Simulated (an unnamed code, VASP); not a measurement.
# Cross-check of SrSn2N2 between VASP and the unnamed code

Wanted: the spread between two codes on one cell, functional and k mesh. The cell is taken from a series of runs on this material, whose earlier steps may have relaxed, scaled, displaced or heated it; both programs get it as it stands.

Calculated with the unnamed code; plane waves, with VASP 6.6.1 beside it; PBE.

## Step 1: Set-up

The cell holds 5 atoms: 2 Sn, 1 Sr and 2 N. Its edges and angles: a = 3.472 Å, b = 3.472 Å, c = 20.840 Å, α = 90.0°, β = 90.0°, γ = 120.0°. Vacuum lies along c.

## Step 2: unnamed code: single point, PBE

The unnamed code runs on its default PAW (the set named soft_2) files.

A single point takes one fixed geometry, so differences don't come from the geometry; what else differs is listed under the comparison.

Contents of input.yaml:

```yaml
crystal:
  lattice:
    - [3.4720377489, 5.7e-09, 0.0]
    - [-1.7360188794, 3.0068728906, 0.0]
    - [0.0, 0.0, 20.84]
  atoms:
    - { symbol: Sn, position: [0.0, 0.0, 0.3599535614] }
    - { symbol: Sn, position: [0.3333333333, 0.6666666667, 0.6400464386] }
    - { symbol: Sr, position: [0.6666666667, 0.3333333333, 0.5] }
    - { symbol: "N", position: [0.0, 0.0, 0.5808130106] }
    - { symbol: "N", position: [0.3333333333, 0.6666666667, 0.4191869894] }
kpoints:
  mp_grid: { grid: [9, 9, 1] }
scf:
  occupations: { method: fixed }
hamiltonian:
  xc: pbe
  pseudopotentials: { kind: paw }
output:
  optics:
    e_range: [0, 15]
    de: 0.05
    sigma: 0.3
    nscf_kmesh: { grid: [12, 12, 1] }
    bands: { spectra_wanted_up_to: 15 }
```

On the command line:

```console
$ dft run input.yaml --threads 4 --pin off --max-ram 8192MiB --backend cpu --events-out ev --progress --plain --runs-dir out
```

Numbers of over 12 decimals in the logs are rounded to 6 here.

The program printed:

```text
Engine: dft, aarch64-unknown-linux-gnu
Pseudopotentials: kind: paw
Pseudopotential: Sn, paw, valence charge 14, recommended cutoff 420 eV (normal), Sn.paw
Pseudopotential: Sr, paw, valence charge 10, recommended cutoff 420 eV (normal), Sr.paw
Pseudopotential: N, paw, valence charge 5, recommended cutoff 420 eV (normal), N.paw
Functional definition: PBE
  parameter kappa = 0.804
  parameter beta = 0.066725
  exchange = pbe_x(kappa = kappa, mu = beta*pi^2/3)
  correlation = pbe_c(beta = beta)
Crystal: 5 atoms, lattice volume = 217.569 Å³
Basis set: ecut = 420 eV, 4251 PW (Γ)
Bands: 29, of which v1, the nominal top of the filled ones, is band 24 counted from 1 (23 counted from 0)
Symmetry: 12 space group operations
Space group: P-3m1 (ITA 164), of the structure as read, at distance tolerance 6.0e-5 Å
k-points: 12 of 81
Non-local potential: Sn, projectors of the file, l = 0: 2, l = 1: 2, l = 2: 2, l = 3: 2
Non-local potential: Sr, projectors of the file, l = 0: 3, l = 1: 2, l = 2: 2
Non-local potential: N, projectors of the file, l = 0: 2, l = 1: 2, l = 2: 1
PAW form: soft (Blöchl's): semilocal exchange-correlation on the pseudo side does not see the compensation charge
PAW one-centre angular grid: Sn, 590 points (default); XC on 64 Gauss nodes
PAW one-centre angular grid: Sr, 110 points (default); XC on 64 Gauss nodes
PAW one-centre angular grid: N, 110 points (default); XC on 64 Gauss nodes
Initial density: superposition of atomic densities (neutral atoms: chi_scale 0, normalization atom), corrected by the library's trained network
Initial wavefunctions: pseudopotential atomic-orbital guess
Functional: x = pbe(κ = 0.804, μ = 0.219515), c = pbe(β = 0.066725)
SCF iter   1: F=—  HF=-16361.528043 eV  |F-HF|=—  |Δ(HF+E_count)|=         —  Δρ=2.23e-3  dr2=6.55e-2  ethr=1.77e-3  ⟨swp⟩=6.0  Hψ=1593  notcnv=0  defer=36
preconditioner: auto → Resta (q_TF=auto, 2.121 Å⁻¹)  ε∞=2.0  [insulator: Δε(μ)=1.898 eV  Ē_g=16.729 eV  n_scr=32 (ndim 8)  ℏωp=17.1 eV  f_vac=0.530  ε∞_Penn≈2.0  vacuum switching on, ρ_ref=2.0e-2 e/Å³]
SCF iter   2: F=—  HF=-16361.519359 eV  |F-HF|=—  |Δ(HF+E_count)|=   8.68e-3  Δρ=1.72e-3  dr2=2.45e-2  ethr=1.36e-4  ⟨swp⟩=3.2  Hψ=593  notcnv=0  defer=36
SCF iter   3: F=—  HF=-16361.516706 eV  |F-HF|=—  |Δ(HF+E_count)|=   2.65e-3  Δρ=9.62e-4  dr2=3.25e-3  ethr=5.11e-5  ⟨swp⟩=2.7  Hψ=436  notcnv=0  defer=36
SCF iter   4: F=—  HF=-16361.516482 eV  |F-HF|=—  |Δ(HF+E_count)|=   2.23e-4  Δρ=3.94e-4  dr2=2.55e-4  ethr=6.77e-6  ⟨swp⟩=2.1  Hψ=438  notcnv=0  defer=36
SCF iter   5: F=—  HF=-16361.516628 eV  |F-HF|=—  |Δ(HF+E_count)|=   1.46e-4  Δρ=1.11e-4  dr2=1.98e-5  ethr=5.32e-7  ⟨swp⟩=2.2  Hψ=506  notcnv=0  defer=36
SCF iter   6: F=—  HF=-16361.516643 eV  |F-HF|=—  |Δ(HF+E_count)|=   1.56e-5  Δρ=2.14e-5  dr2=8.29e-7  ethr=4.12e-8  ⟨swp⟩=2.5  Hψ=587  notcnv=0  defer=34
SCF iter   7: F=—  HF=-16361.516729 eV  |F-HF|=—  |Δ(HF+E_count)|=   8.54e-5  Δρ=5.56e-6  dr2=5.72e-8  ethr=1.73e-9  ⟨swp⟩=2.1  Hψ=642  notcnv=0  defer=29
SCF iter   8: F=—  HF=-16361.516729 eV  |F-HF|=—  |Δ(HF+E_count)|=   3.64e-8  Δρ=1.15e-6  dr2=2.46e-9  ethr=1.19e-10  ⟨swp⟩=2.0  Hψ=612  notcnv=0  defer=29
SCF iter   9: F=—  HF=-16361.516729 eV  |F-HF|=—  |Δ(HF+E_count)|=   3.62e-9  Δρ=2.10e-7  dr2=9.19e-11  ethr=5.12e-12  ⟨swp⟩=2.6  Hψ=672  notcnv=0  defer=29
SCF iter  10: F=-16361.516729 eV  HF=-16361.516729 eV  |F-HF|=5.46e-12  |Δ(HF+E_count)|=  6.00e-11  Δρ=3.66e-8  dr2=2.11e-12  ethr=1.00e-12  ⟨swp⟩=14.6  Hψ=1985  notcnv=0
SCF 1 converged in 10 iterations: F = -16361.516729 eV  dr2 = 2.11e-12
  greatest PAW one-centre occupation: 0.992 electrons in one spin orbital (limit 2), on the Sn atom at site 1 (counted from 0), in its partial waves of l = 2
NSCF: frozen V_eff on 19 k-points
NSCF: frozen V_eff on 1 k-points
[...]
output.optics: what the bands over the 80 summed would add to eps1, eps2 and the energy-loss function is held between a lower and an upper bound (8 Lanczos steps). eps1, eps2 and their loss function (loss_summed_bands) are given on every row as the summed bands alone make them. Along an axis, on a row where the two bounds hold the loss function to about 1 % of the greater of itself and 0.5 % of |1/eps|, its cell (loss_completed) is given, with the completed eps1 and eps2 that it is formed of (a cell that is left empty reads nan in the table and null in the record). The two bounds hold it so along every axis on all 301 rows up to 15.000 eV. [rest of the remark cut]
SCF converged after 10 iterations
Free energy (F): -16361.516729 eV
Harris-Foulkes:  -16361.516729 eV  (|F-HF|=5.46e-12)
Internal energy: -16361.516729 eV  (E = F + TS)
E sigma→0 (E₀):  -16361.516729 eV
Fermi energy:    1.062061 eV
--- Per-component energies (eV) ---
  E_band       = -607.808182
  E_kinetic    = 875.745115
  E_local      = -27640.475622  (includes V_loc(G=0)·N_el)
  E_nonlocal   = 228.960971
  E_hartree    = 13610.396845
  E_xc         = -1059.645391
  E_vxc        = -507.914325  (∫ρ·V_xc dr)
  E_paw        = -11218.779446  (= ΣΔE_a)
  E_vpaw       = -784.918262  (= ΣTr[D̂ρ^β])
  E_aug_tail   = 0.000178  (compensation charges beyond the density's cutoff)
  E_ewald      = 8842.280621
  E_smearing   = -0.000000  (= −TS)
  E_closure    = 0.000000  (closes the sum)
  Σ components = -16361.516729   (vs F -16361.516729, Δ=0.00e0)
--- Band table (eV; the first three rows and the last of 12) ---
  k-point 0: bands = [... 20 lower, -0.0041, 0.4472, 0.4472, 1.0621, 2.9593, 3.5367, 5.2059, 6.1773, ... 1 higher]
  k-point 1: bands = [... 20 lower, -0.0763, 0.2734, 0.3098, 1.0229, 3.5950, 3.8587, 5.3164, 6.1526, ... 1 higher]
  k-point 2: bands = [... 20 lower, -0.3035, 0.0296, 0.5061, 0.8835, 4.2016, 4.6159, 5.2064, 5.5860, ... 1 higher]
  k-point 11: bands = [... 20 lower, -1.0777, -1.0777, 0.9169, 0.9169, 3.6607, 3.9003, 4.9759, 4.9759, ... 1 higher]
```

Run time: 24 s. Hardware: 4 threads of Arm Neoverse V2, shared host; peak memory 1.1 GiB.

The column dr2 measures how far the density is from self-consistency, as an energy; F and HF (Harris–Foulkes) agree once it is small.

## Step 3: VASP: single point, PBE

The same cell, functional and mesh now go to VASP, with its own data sets.

Lines of VASP's logs that name or quote its potential files are left out.

Contents of INCAR:

```
SYSTEM = SrSn2N2
PREC     = Accurate       ! precision mode
ENCUT    = 520            ! plane-wave cutoff, eV
EDIFF    = 1E-6           ! SCF threshold, eV
ISMEAR   = 0              ! smearing method
SIGMA    = 0.01           ! smearing width, eV
LREAL    = .False.        ! projectors in reciprocal space
LASPH    = .True.         ! aspherical terms in the spheres
NELM     = 60             ! most SCF steps
ALGO     = Normal         ! electronic algorithm
ISIF     = 2              ! what is computed and relaxed
LWAVE    = .False.        ! write WAVECAR
LCHARG   = .False.        ! write CHGCAR
GGA      = PE             ! functional
NBANDS   = 32             ! bands
```

Contents of POSCAR:

```
SrSn2N2
1.0
    3.4720377489      0.0000000057      0.0000000000
   -1.7360188794      3.0068728906      0.0000000000
    0.0000000000      0.0000000000     20.8400000000
Sn Sr N
2 1 2
Direct
    0.0000000000      0.0000000000      0.3599535614
    0.3333333333      0.6666666667      0.6400464386
    0.6666666667      0.3333333333      0.5000000000
    0.0000000000      0.0000000000      0.5808130106
    0.3333333333      0.6666666667      0.4191869894
```

Contents of KPOINTS:

```
regular mesh
0
Gamma
  9 9 1
  0 0 0
```

PAW data sets: Sn_d, Sr_sv and N (PBE family, release 64).

On the command line:

```console
$ mpirun -np 1 vasp_std > vasp.out
```

The program printed:

```text
[banner, memory and clock lines left out]
POSCAR found type information on POSCAR SnSrN
 POSCAR found :  3 types and       5 ions
 LDA part: xc-table for (Slater+PW92), standard interpolation
 POSCAR, INCAR and KPOINTS ok, starting setup
 FFT: planning ... GRIDC
 FFT: planning ... GRID_SOFT
 FFT: planning ... GRID
 WAVECAR not read
 entering main loop
N       E                     dE             d eps       ncg     rms          rms(c)
DAV:   1     0.478834035214E+03    0.47883E+03   -0.23125E+04   824   0.157E+03
DAV:   2     0.386978155276E+02   -0.44014E+03   -0.42073E+03   880   0.432E+02
DAV:   3    -0.295742960664E+02   -0.68272E+02   -0.66440E+02  1200   0.167E+02
DAV:   4    -0.328745478444E+02   -0.33003E+01   -0.32726E+01  1032   0.390E+01
DAV:   5    -0.330925056169E+02   -0.21796E+00   -0.21785E+00  1456   0.767E+00    0.256E+01
DAV:   6    -0.273499027374E+02    0.57426E+01   -0.26381E+01  1264   0.400E+01    0.198E+01
DAV:   7    -0.269533432594E+02    0.39656E+00   -0.46409E+00   920   0.107E+01    0.109E+01
DAV:   8    -0.269531759445E+02    0.16731E-03   -0.12571E+00   992   0.546E+00    0.256E+00
DAV:   9    -0.269102158562E+02    0.42960E-01   -0.17343E-01  1120   0.221E+00    0.112E+00
DAV:  10    -0.269114824099E+02   -0.12666E-02   -0.17028E-02  1016   0.621E-01    0.848E-01
DAV:  11    -0.269101016512E+02    0.13808E-02   -0.10936E-02  1072   0.706E-01    0.461E-01
DAV:  12    -0.269097710774E+02    0.33057E-03   -0.24983E-03  1040   0.353E-01    0.338E-01
DAV:  13    -0.269099485832E+02   -0.17751E-03   -0.52048E-04   928   0.144E-01    0.149E-01
DAV:  14    -0.269100106824E+02   -0.62099E-04   -0.15308E-04  1240   0.571E-02    0.774E-02
DAV:  15    -0.269101347194E+02   -0.12404E-03   -0.11839E-04   904   0.440E-02    0.216E-02
DAV:  16    -0.269101778498E+02   -0.43130E-04   -0.10311E-05   896   0.172E-02    0.910E-03
DAV:  17    -0.269102197497E+02   -0.41900E-04   -0.11093E-05   680   0.159E-02    0.568E-03
DAV:  18    -0.269102305815E+02   -0.10832E-04   -0.26157E-06   664   0.844E-03    0.288E-03
DAV:  19    -0.269102513780E+02   -0.20796E-04   -0.18508E-06   712   0.568E-03    0.193E-03
DAV:  20    -0.269102644653E+02   -0.13087E-04   -0.55319E-07   664   0.282E-03    0.122E-03
DAV:  21    -0.269102743466E+02   -0.98814E-05   -0.24168E-07   640   0.170E-03    0.991E-04
DAV:  22    -0.269102818160E+02   -0.74694E-05   -0.30788E-07   624   0.182E-03    0.291E-04
DAV:  23    -0.269102825054E+02   -0.68940E-06   -0.36659E-08   576   0.960E-04
   1 F= -.26910283E+02 E0= -.26910283E+02  d E =-.341944E-28
```

OUTCAR, selected parts (step 3):

```text
 ion  position               nearest neighbor table
   1  0.000  0.000  0.360-   5 2.35   5 2.35   5 2.35   3 3.54   3 3.54   3 3.54
   2  0.333  0.667  0.640-   4 2.35   4 2.35   4 2.35   3 3.54   3 3.54   3 3.54
   3  0.667  0.333  0.500-   5 2.62   5 2.62   4 2.62   4 2.62   4 2.62   5 2.62   2 3.54   2 3.54
                             1 3.54   1 3.54   1 3.54   2 3.54
   4  0.000  0.000  0.581-   2 2.35   2 2.35   2 2.35   3 2.62   3 2.62   3 2.62
   5  0.333  0.667  0.419-   1 2.35   1 2.35   1 2.35   3 2.62   3 2.62   3 2.62

----------------------------------------------------------------------------------------

  volume of cell :     217.5691

  direct lattice vectors                    reciprocal lattice vectors
     3.472037749  0.000000006  0.000000000     0.288015301  0.166285712  0.000000000
    -1.736018879  3.006872891  0.000000000    -0.000000001  0.332571424  0.000000000
     0.000000000  0.000000000 20.840000000     0.000000000  0.000000000  0.047984645

 Following reciprocal coordinates:
            Coordinates               Weight
  0.000000  0.000000  0.000000      1.000000
  0.111111  0.000000  0.000000      6.000000
  0.222222  0.000000  0.000000      6.000000
  0.333333  0.000000  0.000000      6.000000
  0.444444  0.000000  0.000000      6.000000
  0.111111  0.111111  0.000000      6.000000
  0.222222  0.111111  0.000000     12.000000
  0.333333  0.111111  0.000000     12.000000
  0.444444  0.111111  0.000000      6.000000
  0.222222  0.222222  0.000000      6.000000
  0.333333  0.222222  0.000000     12.000000
  0.333333  0.333333  0.000000      2.000000
[...]
14     -16.0633      2.00000
     15     -13.8959      2.00000
     16     -13.3289      2.00000
     17      -6.4613      2.00000
     18      -6.4594      2.00000
     19      -3.0121      2.00000
     20      -2.4646      2.00000
     21      -2.0308      2.00000
     22      -1.8720      2.00000
     23      -1.2470      2.00000
     24      -0.8700      2.00000
     25       2.6027      0.00000
     26       2.6130      0.00000
     27       3.6500      0.00000
     28       3.9317      0.00000
     29       4.3472      0.00000
     30       4.7677      0.00000
     31       4.9791      0.00000
     32       5.4635      0.00000

 k-point     7 :       0.2222    0.1111    0.0000
  band No.  band energies     occupation
      1     -34.2489      2.00000
      2     -21.0711      2.00000
      3     -21.0710      2.00000
      4     -20.9878      2.00000
      5     -20.9874      2.00000
      6     -20.9757      2.00000
      7     -20.9729      2.00000
      8     -20.9369      2.00000
      9     -20.9366      2.00000
     10     -20.9297      2.00000
     11     -20.9290      2.00000
     12     -16.8713      2.00000
     13     -16.6868      2.00000
     14     -16.1816      2.00000
     15     -13.4212      2.00000
     16     -13.2060      2.00000
     17      -6.4690      2.00000
     18      -6.3793      2.00000
     19      -3.5345      2.00000
     20      -3.0476      2.00000
     21      -2.3524      2.00000
     22      -2.2683      2.00000
     23      -1.1269      2.00000
     24      -0.8471      2.00000
     25       2.6637      0.00000
     26       2.8609      0.00000
     27       3.3208      0.00000
     28       3.8508      0.00000
     29       3.9093      0.00000
     30       4.3962      0.00000
     31       5.5410      0.00000
     32       5.6983      0.00000

 k-point     8 :       0.3333    0.1111    0.0000
  band No.  band energies     occupation
      1     -34.2085      2.00000
      2     -21.0886      2.00000
      3     -21.0881      2.00000
      4     -20.9978      2.00000
      5     -20.9941      2.00000
      6     -20.9540      2.00000
      7     -20.9537      2.00000
      8     -20.9415      2.00000
      9     -20.9413      2.00000
     10     -20.9096      2.00000
     11     -20.9088      2.00000
     12     -17.1607      2.00000
     13     -16.4632      2.00000
     14     -16.2866      2.00000
     15     -13.2081      2.00000
     16     -12.8510      2.00000
     17      -6.6372      2.00000
     18      -6.5053      2.00000
     19      -3.6307      2.00000
     20      -3.3802      2.00000
     21      -2.6415      2.00000
     22      -2.5471      2.00000
     23      -1.0947      2.00000
     24      -0.7964      2.00000
     25       1.7687      0.00000
     26       1.9216      0.00000
     27       2.8130      0.00000
     28       4.3200      0.00000
     29       4.7451      0.00000
     30       4.9625      0.00000
     31       5.2854      0.00000
     32       5.8801      0.00000

 k-point     9 :       0.4444    0.1111    0.0000
  band No.  band energies     occupation
      1     -34.1924      2.00000
      2     -21.0963      2.00000
      3     -21.0956      2.00000
      4     -21.0045      2.00000
      5     -21.0005      2.00000
      6     -20.9479      2.00000
      7     -20.9479      2.00000
      8     -20.9344      2.00000
      9     -20.9344      2.00000
     10     -20.9046      2.00000
     11     -20.9034      2.00000
     12     -17.2686      2.00000
     13     -16.3597      2.00000
     14     -16.3377      2.00000
     15     -13.1670      2.00000
     16     -12.6452      2.00000
     17      -6.8352      2.00000
     18      -6.5295      2.00000
     19      -3.7027      2.00000
     20      -3.4065      2.00000
     21      -2.6942      2.00000
     22      -2.5380      2.00000
     23      -1.2591      2.00000
     24      -0.7351      2.00000
     25       1.4501      0.00000
     26       1.5070      0.00000
     27       2.5704      0.00000
     28       4.6304      0.00000
     29       4.9689      0.00000
     30       5.1589      0.00000
     31       5.1701      0.00000
     32       6.7418      0.00000

------------------------ aborting loop because EDIFF is reached ----------------------------------------

  FORCE on cell =-STRESS in cart. coord.  units (eV):
  Direction    XX          YY          ZZ          XY          YZ          ZX
  --------------------------------------------------------------------------------------
  augment   363.39838   363.39837   362.74262    -0.00000    -0.00000     0.00000
  -------------------------------------------------------------------------------------
  Total        0.1144516      0.1144516      0.2275326     -0.0000000      0.0000000     -0.0000000
  in kB        0.8428205      0.8428205      1.6755485     -0.0000000      0.0000000     -0.0000000
  external PRESSURE =       1.1203965 kB  Pullay stress =       0.0000000 kB

 VOLUME and BASIS-vectors are now :
 -----------------------------------------------------------------------------
  energy-cutoff  :      520.00
  volume of cell :      217.57
      direct lattice vectors                 reciprocal lattice vectors
     3.472037749  0.000000006  0.000000000     0.288015301  0.166285712  0.000000000
    -1.736018879  3.006872891  0.000000000    -0.000000001  0.332571424  0.000000000
     0.000000000  0.000000000 20.840000000     0.000000000  0.000000000  0.047984645

 POSITION                                       TOTAL-FORCE (eV/Angst)
 -----------------------------------------------------------------------------------
      0.00000      0.00000      7.50143         0.000000     -0.000000     -0.041806
     -0.00000      2.00458     13.33857        -0.000000      0.000000      0.041806
      1.73602      1.00229     10.42000        -0.000000      0.000000     -0.000000
      0.00000      0.00000     12.10414        -0.000000      0.000000      0.009133
     -0.00000      2.00458      8.73586         0.000000      0.000000     -0.009133
 -----------------------------------------------------------------------------------
    total drift:                               -0.000000     -0.000000     -0.000140

  FREE ENERGIE OF THE ION-ELECTRON SYSTEM (eV)
  ---------------------------------------------------
  free  energy   TOTEN  =       -26.9102825054 eV

  energy  without entropy=      -26.9102825054  energy(sigma->0) =      -26.91028251

[... 3 further parts left out ...]
```

## Step 4: Differences

Known differences besides the potentials themselves: fixed occupations in the unnamed code, narrow Gaussian smearing in VASP; the cutoff is 420 eV in the unnamed code and 520 eV in VASP. Total energies have different zeros and are not compared.

Both answers:

| quantity | unnamed code | VASP | difference |
| --- | --- | --- | --- |
| gap on the k mesh (eV) | 1.897 | 1.867 | +0.030 |

A gap on the mesh is an upper bound, since the band edges may lie between its points. Where the cell holds vacuum, a pressure given here is an average over it and none of the material.

## Step 5: Outcome

```yaml
difference_in_gap_on_the_k_mesh_single_point_pbe: 0.030 eV
```

In words: The difference in gap on the k mesh is 0.030 eV (single point, PBE), within the 0.08 eV picked in this series as the mark of a large difference. How closely two codes agree says nothing of how well the functional describes the real material.

[Lines on the potential files, build, host, timing and source positions are cut from VASP's logs without a mark.]

[Logs are printed without paths, hosts, clocks, repeated set-up lines and the standing remarks that a program may print on its own settings, such as how far it seeks lower states.]

[Hosts, paths, dates, database ids (printed as entryN), source tags and the programs' standing remarks are cut or masked in the printed files.]

[VASP runs that did not converge can be left out without a line of their own.]
